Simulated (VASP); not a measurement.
# AlSn (P-6m2) in VASP: notebook

One crystal, AlSn, is run at these levels: PBE, PBEsol; tasks: single point.

Program: VASP 6.6.1. These are calculated values, not measurements. Logs are shortened: lines on timing, memory, paths and dates and some standing lists are left out, and cuts for length are marked.

## 1. The crystal as given

It takes space group P-6m2 (No. 187, hexagonal). The conventional cell has a = 4.198 Å, b = 4.198 Å, c = 3.307 Å, α = 90.00°, β = 90.00°, γ = 120.00°. Sn (site symmetry -6m2) is surrounded by 6 Al at 2.93 Å and 2 Sn at 3.31 Å. Around Al (site symmetry -6m2) lie 6 Sn at 2.93 Å and 2 Al at 3.31 Å.

The cell comes from a database or a generator and needn't be the stable form of this composition.

## 2. Single point, PBE

Contents of INCAR:

```
SYSTEM = AlSn
  PREC = Accurate
  ENCUT = 520
  EDIFF = 1E-7
  ISMEAR = -1
  SIGMA = 0.05
  LREAL = .FALSE.
  LASPH = .TRUE.
  NELM = 60
  ALGO = Normal
  ISIF = 2
  LWAVE = .FALSE.
  LCHARG = .TRUE.
  GGA = PE
  LELF = .TRUE.
  LVHAR = .TRUE.
  NBANDS = 16
```

Contents of KPOINTS:

```
regular mesh
0
G
  7 7 8
  0 0 0
```

Contents of POSCAR:

```
AlSn
1.0
    4.1981056157      0.0000000000      0.0000000000
   -2.0990528078      3.6356661109      0.0000000000
    0.0000000000      0.0000000000      3.3068470000
Sn Al
1 1
Direct
    0.3333333333      0.6666666667      0.5000000000
    0.0000000000      0.0000000000      0.0000000000
```

Potentials or basis: VASP PAW PBE potentials, release 64 (Sn_d, Al).

Run with:

```console
$ cat potpaw_PBE.64/Sn_d/POTCAR potpaw_PBE.64/Al/POTCAR > POTCAR
$ mpirun -np 1 vasp_std > vasp.out
```

OUTCAR:

```text
SYSTEM = AlSn
   PREC = Accurate
   ENCUT = 520
   EDIFF = 1E-7
   ISMEAR = -1
   LREAL = .FALSE.
   LASPH = .TRUE.
   NELM = 60
   ISIF = 2
   GGA = PE

 ion  position               nearest neighbor table
   1  0.333  0.667  0.500-   2 2.93   2 2.93   2 2.93   2 2.93   2 2.93   2 2.93
   2  0.000  0.000  0.000-   1 2.93   1 2.93   1 2.93   1 2.93   1 2.93   1 2.93

  LATTYP: Found a hexagonal cell.
 ALAT       =     4.1981056157
 C/A-ratio  =     0.7876998110

  Lattice vectors:

 A1 = (   4.1981056157,   0.0000000000,   0.0000000000)
 A2 = (  -2.0990528078,   3.6356661109,   0.0000000000)
 A3 = (   0.0000000000,   0.0000000000,   3.3068470000)

Analysis of symmetry for initial positions (statically):
=====================================================================
 Subroutine PRICEL returns:
 Original cell was already a primitive cell.

 Routine SETGRP: Setting up the symmetry group for a
 hexagonal supercell.

 Subroutine GETGRP returns: Found 12 space group operations
 (whereof 12 operations were pure point group operations)
 out of a pool of 24 trial point group operations.

The static configuration has the point symmetry D_3h.

Analysis of symmetry for dynamics (positions and initial velocities):
=====================================================================
 Subroutine PRICEL returns:
 Original cell was already a primitive cell.

 Routine SETGRP: Setting up the symmetry group for a
 hexagonal supercell.

 Subroutine GETGRP returns: Found 12 space group operations
 (whereof 12 operations were pure point group operations)
 out of a pool of 24 trial point group operations.

The dynamic configuration has the point symmetry D_3h.

 Subroutine INISYM returns: Found 12 space group operations
 (whereof 12 operations are pure point group operations),
 and found     1 'primitive' translations

----------------------------------------------------------------------------------------

                                     Primitive cell

  volume of cell :      50.4721

  direct lattice vectors                    reciprocal lattice vectors
     4.198105616  0.000000000  0.000000000     0.238202678  0.137526380  0.000000000
    -2.099052808  3.635666111  0.000000000     0.000000000  0.275052760  0.000000000
     0.000000000  0.000000000  3.306847000     0.000000000  0.000000000  0.302402863

  length of vectors
     4.198105616  4.198105616  3.306847000     0.275052760  0.275052760  0.302402863

  position of ions in fractional coordinates (direct lattice)
     0.333333333  0.666666667  0.500000000
     0.000000000  0.000000000  0.000000000

  ion indices of the primitive-cell ions
   primitive index   ion index
                 1           1
                 2           2

----------------------------------------------------------------------------------------

 KPOINTS: regular mesh

Automatic generation of k-mesh.
 Grid dimensions read from file:
 generate k-points for:    7    7    8

 Generating k-lattice:

  Cartesian coordinates                     Fractional coordinates (reciprocal lattice)
     0.034028954  0.019646626  0.000000000     0.142857143  0.000000000  0.000000000
     0.000000000  0.039293251  0.000000000     0.000000000  0.142857143  0.000000000
     0.000000000  0.000000000  0.037800358     0.000000000  0.000000000  0.125000000

  Length of vectors
     0.039293251  0.039293251  0.037800358

  Shift w.r.t. Gamma in fractional coordinates (k-lattice)
     0.000000000  0.000000000  0.000000000

 Subroutine IBZKPT returns following result:
 ===========================================

 Found     40 irreducible k-points:

 Following reciprocal coordinates:
            Coordinates               Weight
  0.000000  0.000000  0.000000      1.000000
  0.142857  0.000000  0.000000      6.000000
  0.285714  0.000000  0.000000      6.000000
  0.428571  0.000000  0.000000      6.000000
  0.142857  0.142857  0.000000      6.000000
  0.285714  0.142857  0.000000     12.000000
[... 16 lines left out ...]
  0.428571  0.142857  0.250000     12.000000
  0.285714  0.285714  0.250000     12.000000
 [... further k-points ...]
   k-points           NKPTS =     40   k-points in BZ     NKDIM =     40   number of bands    NBANDS=     16
   number of dos      NEDOS =    301   number of ions     NIONS =      2
   total plane-waves  NPLWV =  28672
   dimension x,y,z NGX =    32 NGY =   32 NGZ =   28
   dimension x,y,z NGXF=    64 NGYF=   64 NGZF=   56
   ions per type =               1   1
   NGX,Y,Z   is equivalent  to a cutoff of  12.67, 12.67, 14.08 a.u.
   NGXF,Y,Z  is equivalent  to a cutoff of  25.34, 25.34, 28.15 a.u.
 SYSTEM =  AlSn
   PREC   = accura    normal or accurate (medium, high low for compatibility)
   ISTART =      0    job   : 0-new  1-cont  2-samecut
   ICHARG =      2    charge: 1-file 2-atom 10-const
   ISPIN  =      1    spin polarized calculation?
   LNONCOLLINEAR =      F non collinear calculations
   LSORBIT =      F    spin-orbit coupling
   LASPH  =      T    aspherical Exc in radial PAW
   ENCUT  =  520.0 eV  38.22 Ry    6.18 a.u.   7.81  7.81  6.15*2*pi/ulx,y,z
   NELM   =     60;   NELMIN=  2; NELMDL= -5     # of ELM steps
   EDIFF  = 0.1E-06   stopping-criterion for ELM
   LREAL  =      F    real-space projection
   EDIFFG = 0.1E-05   stopping-criterion for IOM
   NSW    =      0    number of steps for IOM
   IBRION =     -1    ionic relax: 0-MD 1-quasi-New 2-CG
   NFREE  =      0    steps in history (QN), initial steepest desc. (CG)
   ISIF   =      2    stress and relaxation
   ISYM   =      2    0-nonsym 1-usesym 2-fastsym
   POTIM  = 0.5000    time-step for ionic-motion
   TEBEG  =    0.0;   TEEND  =   0.0 temperature during run
   PSTRESS=    0.0 pullay stress
   NELECT =      17.0000    total number of electrons
   NUPDOWN=      -1.0000    fix difference up-down
   EMIN   =  10.00;   EMAX   =-10.00  energy-range for DOS
   EFERMI =   0.00;   METHOD = LEGACY
   ISMEAR =    -1;   SIGMA  =   0.05  broadening in eV -4-tet -1-fermi 0-gaus
   EFERMI_NEDOS =   21; number of points for ismear=-14 and -15
   IALGO  =     38    algorithm
   IMIX   =      4    mixing-type and parameters
     AMIX     =   0.40;   BMIX     =  1.00
     AMIX_MAG =   1.60;   BMIX_MAG =  1.00
  volume/ion in A,a.u.               =      25.24       170.30
  Fermi-wavevector in a.u.,A,eV,Ry     =   1.139044  2.152482 17.652500  1.297422
  Thomas-Fermi vector in A             =   2.275748
   LORBIT       =      0    0 simple, 1 ext, 2 COOP (PROOUT), +10 PAW based schemes
   GGA     = PE    functional components
   LHFCALC =     F    Hartree Fock is set to
   AEXX    =    0.0000 exact exchange contribution
   IVDW    =     0    specifies the selected vdW correction
   LEPSILON=     F    determine dielectric tensor
   LRPA    =     F    only Hartree local field effects (RPA)
 non-spin polarized calculation
  energy-cutoff  :      520.00
  volume of cell :       50.47
 maximum number of plane-waves:      1374
 NGX is ok and might be reduce to    32
   NGX = 15   NGY = 15   NGZ = 13

 number of electron      16.9999999 magnetization

 Free energy of the ion-electron system (eV)
  ---------------------------------------------------
  ext. energy  EPLUGINS =         0.00000000
  ---------------------------------------------------
  free energy    TOTEN  =        -7.20278553 eV

  energy without entropy =       -7.19865745  energy(sigma->0) =       -7.20072149

 E-fermi :   6.4332     XC(G=0):  -9.5627

 val. band max:        6.3533259505   @ k =   0.2857   0.2857   0.2500
 cond. band min:       6.4369849052   @ k =   0.0000   0.0000   0.1250
 fundamental gap:      0.0836589547
 Fermi energy:         6.4332255787

 k-point     1 :       0.0000    0.0000    0.0000
  band No.  band energies     occupation
      1     -14.9336      2.00000
      2     -14.8290      2.00000
      3     -14.8290      2.00000
      4     -14.8091      2.00000
      5     -14.8091      2.00000
      6      -4.0217      2.00000
[... 8 lines left out ...]
     15      17.9985      0.00000
     16      19.2267      0.00000

 k-point     2 :       0.1429    0.0000    0.0000
  band No.  band energies     occupation
      1     -14.9320      2.00000
      2     -14.8295      2.00000
      3     -14.8253      2.00000
      4     -14.8103      2.00000
      5     -14.8094      2.00000
      6      -3.8108      2.00000
[... 8 lines left out ...]
     15      16.5354      0.00000
     16      18.8257      0.00000

 k-point     3 :       0.2857    0.0000    0.0000
  band No.  band energies     occupation
      1     -14.9286      2.00000
      2     -14.8304      2.00000
      3     -14.8170      2.00000
      4     -14.8130      2.00000
      5     -14.8102      2.00000
      6      -3.2033      2.00000
[... 8 lines left out ...]
     15      16.0823      0.00000
     16      17.8654      0.00000

 k-point     4 :       0.4286    0.0000    0.0000
  band No.  band energies     occupation
      1     -14.9261      2.00000
      2     -14.8310      2.00000
      3     -14.8151      2.00000
      4     -14.8108      2.00000
      5     -14.8103      2.00000
      6      -2.3870      2.00000
[... 8 lines left out ...]
     15      15.8076      0.00000
     16      17.4906      0.00000

 k-point     5 :       0.1429    0.1429    0.0000
  band No.  band energies     occupation
      1     -14.9295      2.00000
      2     -14.8295      2.00000
      3     -14.8200      2.00000
      4     -14.8121      2.00000
      5     -14.8101      2.00000
      6      -3.3996      2.00000
[... 8 lines left out ...]
     15      15.6975      0.00000
     16      17.9709      0.00000

 k-point     6 :       0.2857    0.1429    0.0000
  band No.  band energies     occupation
      1     -14.9264      2.00000
      2     -14.8289      2.00000
      3     -14.8142      2.00000
      4     -14.8139      2.00000
      5     -14.8111      2.00000
      6      -2.6510      2.00000
[... 8 lines left out ...]
     15      15.9980      0.00000
     16      17.5036      0.00000

 k-point     7 :       0.4286    0.1429    0.0000
  band No.  band energies     occupation
      1     -14.9251      2.00000
      2     -14.8285      2.00000
      3     -14.8151      2.00000
      4     -14.8116      2.00000
      5     -14.8114      2.00000
      6      -2.0674      2.00000
[... 8 lines left out ...]
     15      15.0614      0.00000
     16      16.8055      0.00000

 k-point     8 :       0.2857    0.2857    0.0000
  band No.  band energies     occupation
      1     -14.9245      2.00000
      2     -14.8244      2.00000
      3     -14.8150      2.00000
      4     -14.8143      2.00000
      5     -14.8127      2.00000
      6      -1.9569      2.00000
[... 8 lines left out ...]
     15      15.4453      0.00000
     16      15.9761      0.00000

 k-point     9 :       0.0000    0.0000    0.1250
  band No.  band energies     occupation
      1     -14.9078      2.00000
      2     -14.8279      2.00000
      3     -14.8279      2.00000
      4     -14.8185      2.00000
      5     -14.8185      2.00000
      6      -3.8027      2.00000
[... 8 lines left out ...]
     15      16.7696      0.00000
     16      16.9009      0.00000
[... 172 lines left out ...]
 k-point    19 :       0.2857    0.0000    0.2500
  band No.  band energies     occupation
      1     -14.8476      2.00000
      2     -14.8429      2.00000
      3     -14.8409      2.00000
      4     -14.8244      2.00000
      5     -14.8133      2.00000
      6      -2.3307      2.00000
[... 8 lines left out ...]
     15      15.2341      0.00000
     16      17.8611      0.00000

 k-point    20 :       0.4286    0.0000    0.2500
  band No.  band energies     occupation
      1     -14.8510      2.00000
      2     -14.8437      2.00000
      3     -14.8400      2.00000
      4     -14.8226      2.00000
      5     -14.8069      2.00000
      6      -1.5226      2.00000
[... 8 lines left out ...]
     15      16.4075      0.00000
     16      18.8279      0.00000

 k-point    21 :       0.1429    0.1429    0.2500
  band No.  band energies     occupation
      1     -14.8462      2.00000
      2     -14.8429      2.00000
      3     -14.8411      2.00000
      4     -14.8249      2.00000
      5     -14.8158      2.00000
      6      -2.5259      2.00000
[... 8 lines left out ...]
     15      16.5857      0.00000
     16      16.9148      0.00000

 k-point    22 :       0.2857    0.1429    0.2500
  band No.  band energies     occupation
      1     -14.8495      2.00000
      2     -14.8443      2.00000
      3     -14.8383      2.00000
      4     -14.8232      2.00000
      5     -14.8101      2.00000
      6      -1.7825      2.00000
[... 8 lines left out ...]
     15      16.8551      0.00000
     16      18.2756      0.00000

 k-point    23 :       0.4286    0.1429    0.2500
  band No.  band energies     occupation
      1     -14.8510      2.00000
      2     -14.8450      2.00000
      3     -14.8376      2.00000
      4     -14.8215      2.00000
      5     -14.8079      2.00000
      6      -1.2078      2.00000
[... 8 lines left out ...]
     15      16.9100      0.00000
     16      19.1104      0.00000

 k-point    24 :       0.2857    0.2857    0.2500
  band No.  band energies     occupation
      1     -14.8498      2.00000
      2     -14.8466      2.00000
      3     -14.8351      2.00000
      4     -14.8197      2.00000
      5     -14.8112      2.00000
      6      -1.0975      2.00000
[... 8 lines left out ...]
     15      18.6252      0.00000
     16      18.6796      0.00000

 [... further k-points ...]

------------------------ aborting loop because EDIFF is reached ----------------------------------------

  FORCE on cell =-STRESS in cart. coord.  units (eV):
  Direction    XX          YY          ZZ          XY          YZ          ZX
  --------------------------------------------------------------------------------------
  -------------------------------------------------------------------------------------
  Total        0.0310387      0.0310387      0.1279818      0.0000000     -0.0000000      0.0000000
  in kB        0.9852875      0.9852875      4.0626300      0.0000000     -0.0000000      0.0000000
  external PRESSURE =       2.0110684 kB  Pullay stress =       0.0000000 kB

 VOLUME and BASIS-vectors are now :
 -----------------------------------------------------------------------------
  energy-cutoff  :      520.00
  volume of cell :       50.47
      direct lattice vectors                 reciprocal lattice vectors
     4.198105616  0.000000000  0.000000000     0.238202678  0.137526380  0.000000000
    -2.099052808  3.635666111  0.000000000     0.000000000  0.275052760  0.000000000
     0.000000000  0.000000000  3.306847000     0.000000000  0.000000000  0.302402863

 POSITION                                       TOTAL-FORCE (eV/Angst)
 -----------------------------------------------------------------------------------
     -0.00000      2.42378      1.65342        -0.000000      0.000000      0.000000
      0.00000      0.00000      0.00000         0.000000     -0.000000      0.000000
 -----------------------------------------------------------------------------------
    total drift:                                0.000000     -0.000000     -0.000000

  FREE ENERGIE OF THE ION-ELECTRON SYSTEM (eV)
  ---------------------------------------------------
  free  energy   TOTEN  =        -7.2027855335 eV

  energy  without entropy=       -7.1986574511  energy(sigma->0) =       -7.20072149
```

Wall time 11 s (1 thread of Intel Xeon 6975P-C (Granite Rapids), shared host); peak memory 0.18 GiB.

What came out:

| Property | Result |
| --- | --- |
| Free energy | -7.2028 eV |
| Pressure | 0.2 GPa |
| Band gap on the k mesh | none (metal or under the smearing width) |

Levels at points of the mesh, in eV from the Fermi level:
| k point | band 6 | band 7 | band 8 | band 9 | band 10 | band 11 |
| --- | --- | --- | --- | --- | --- | --- |
| (0.00, 0.00, 0.00) | -10.45 | -0.23 | -0.23 | 0.69 | 2.60 | 3.12 |
| (0.00, 0.00, 0.50) | -7.43 | -6.22 | 2.72 | 2.72 | 3.57 | 3.57 |

(Part 1 of 2 ends here.)
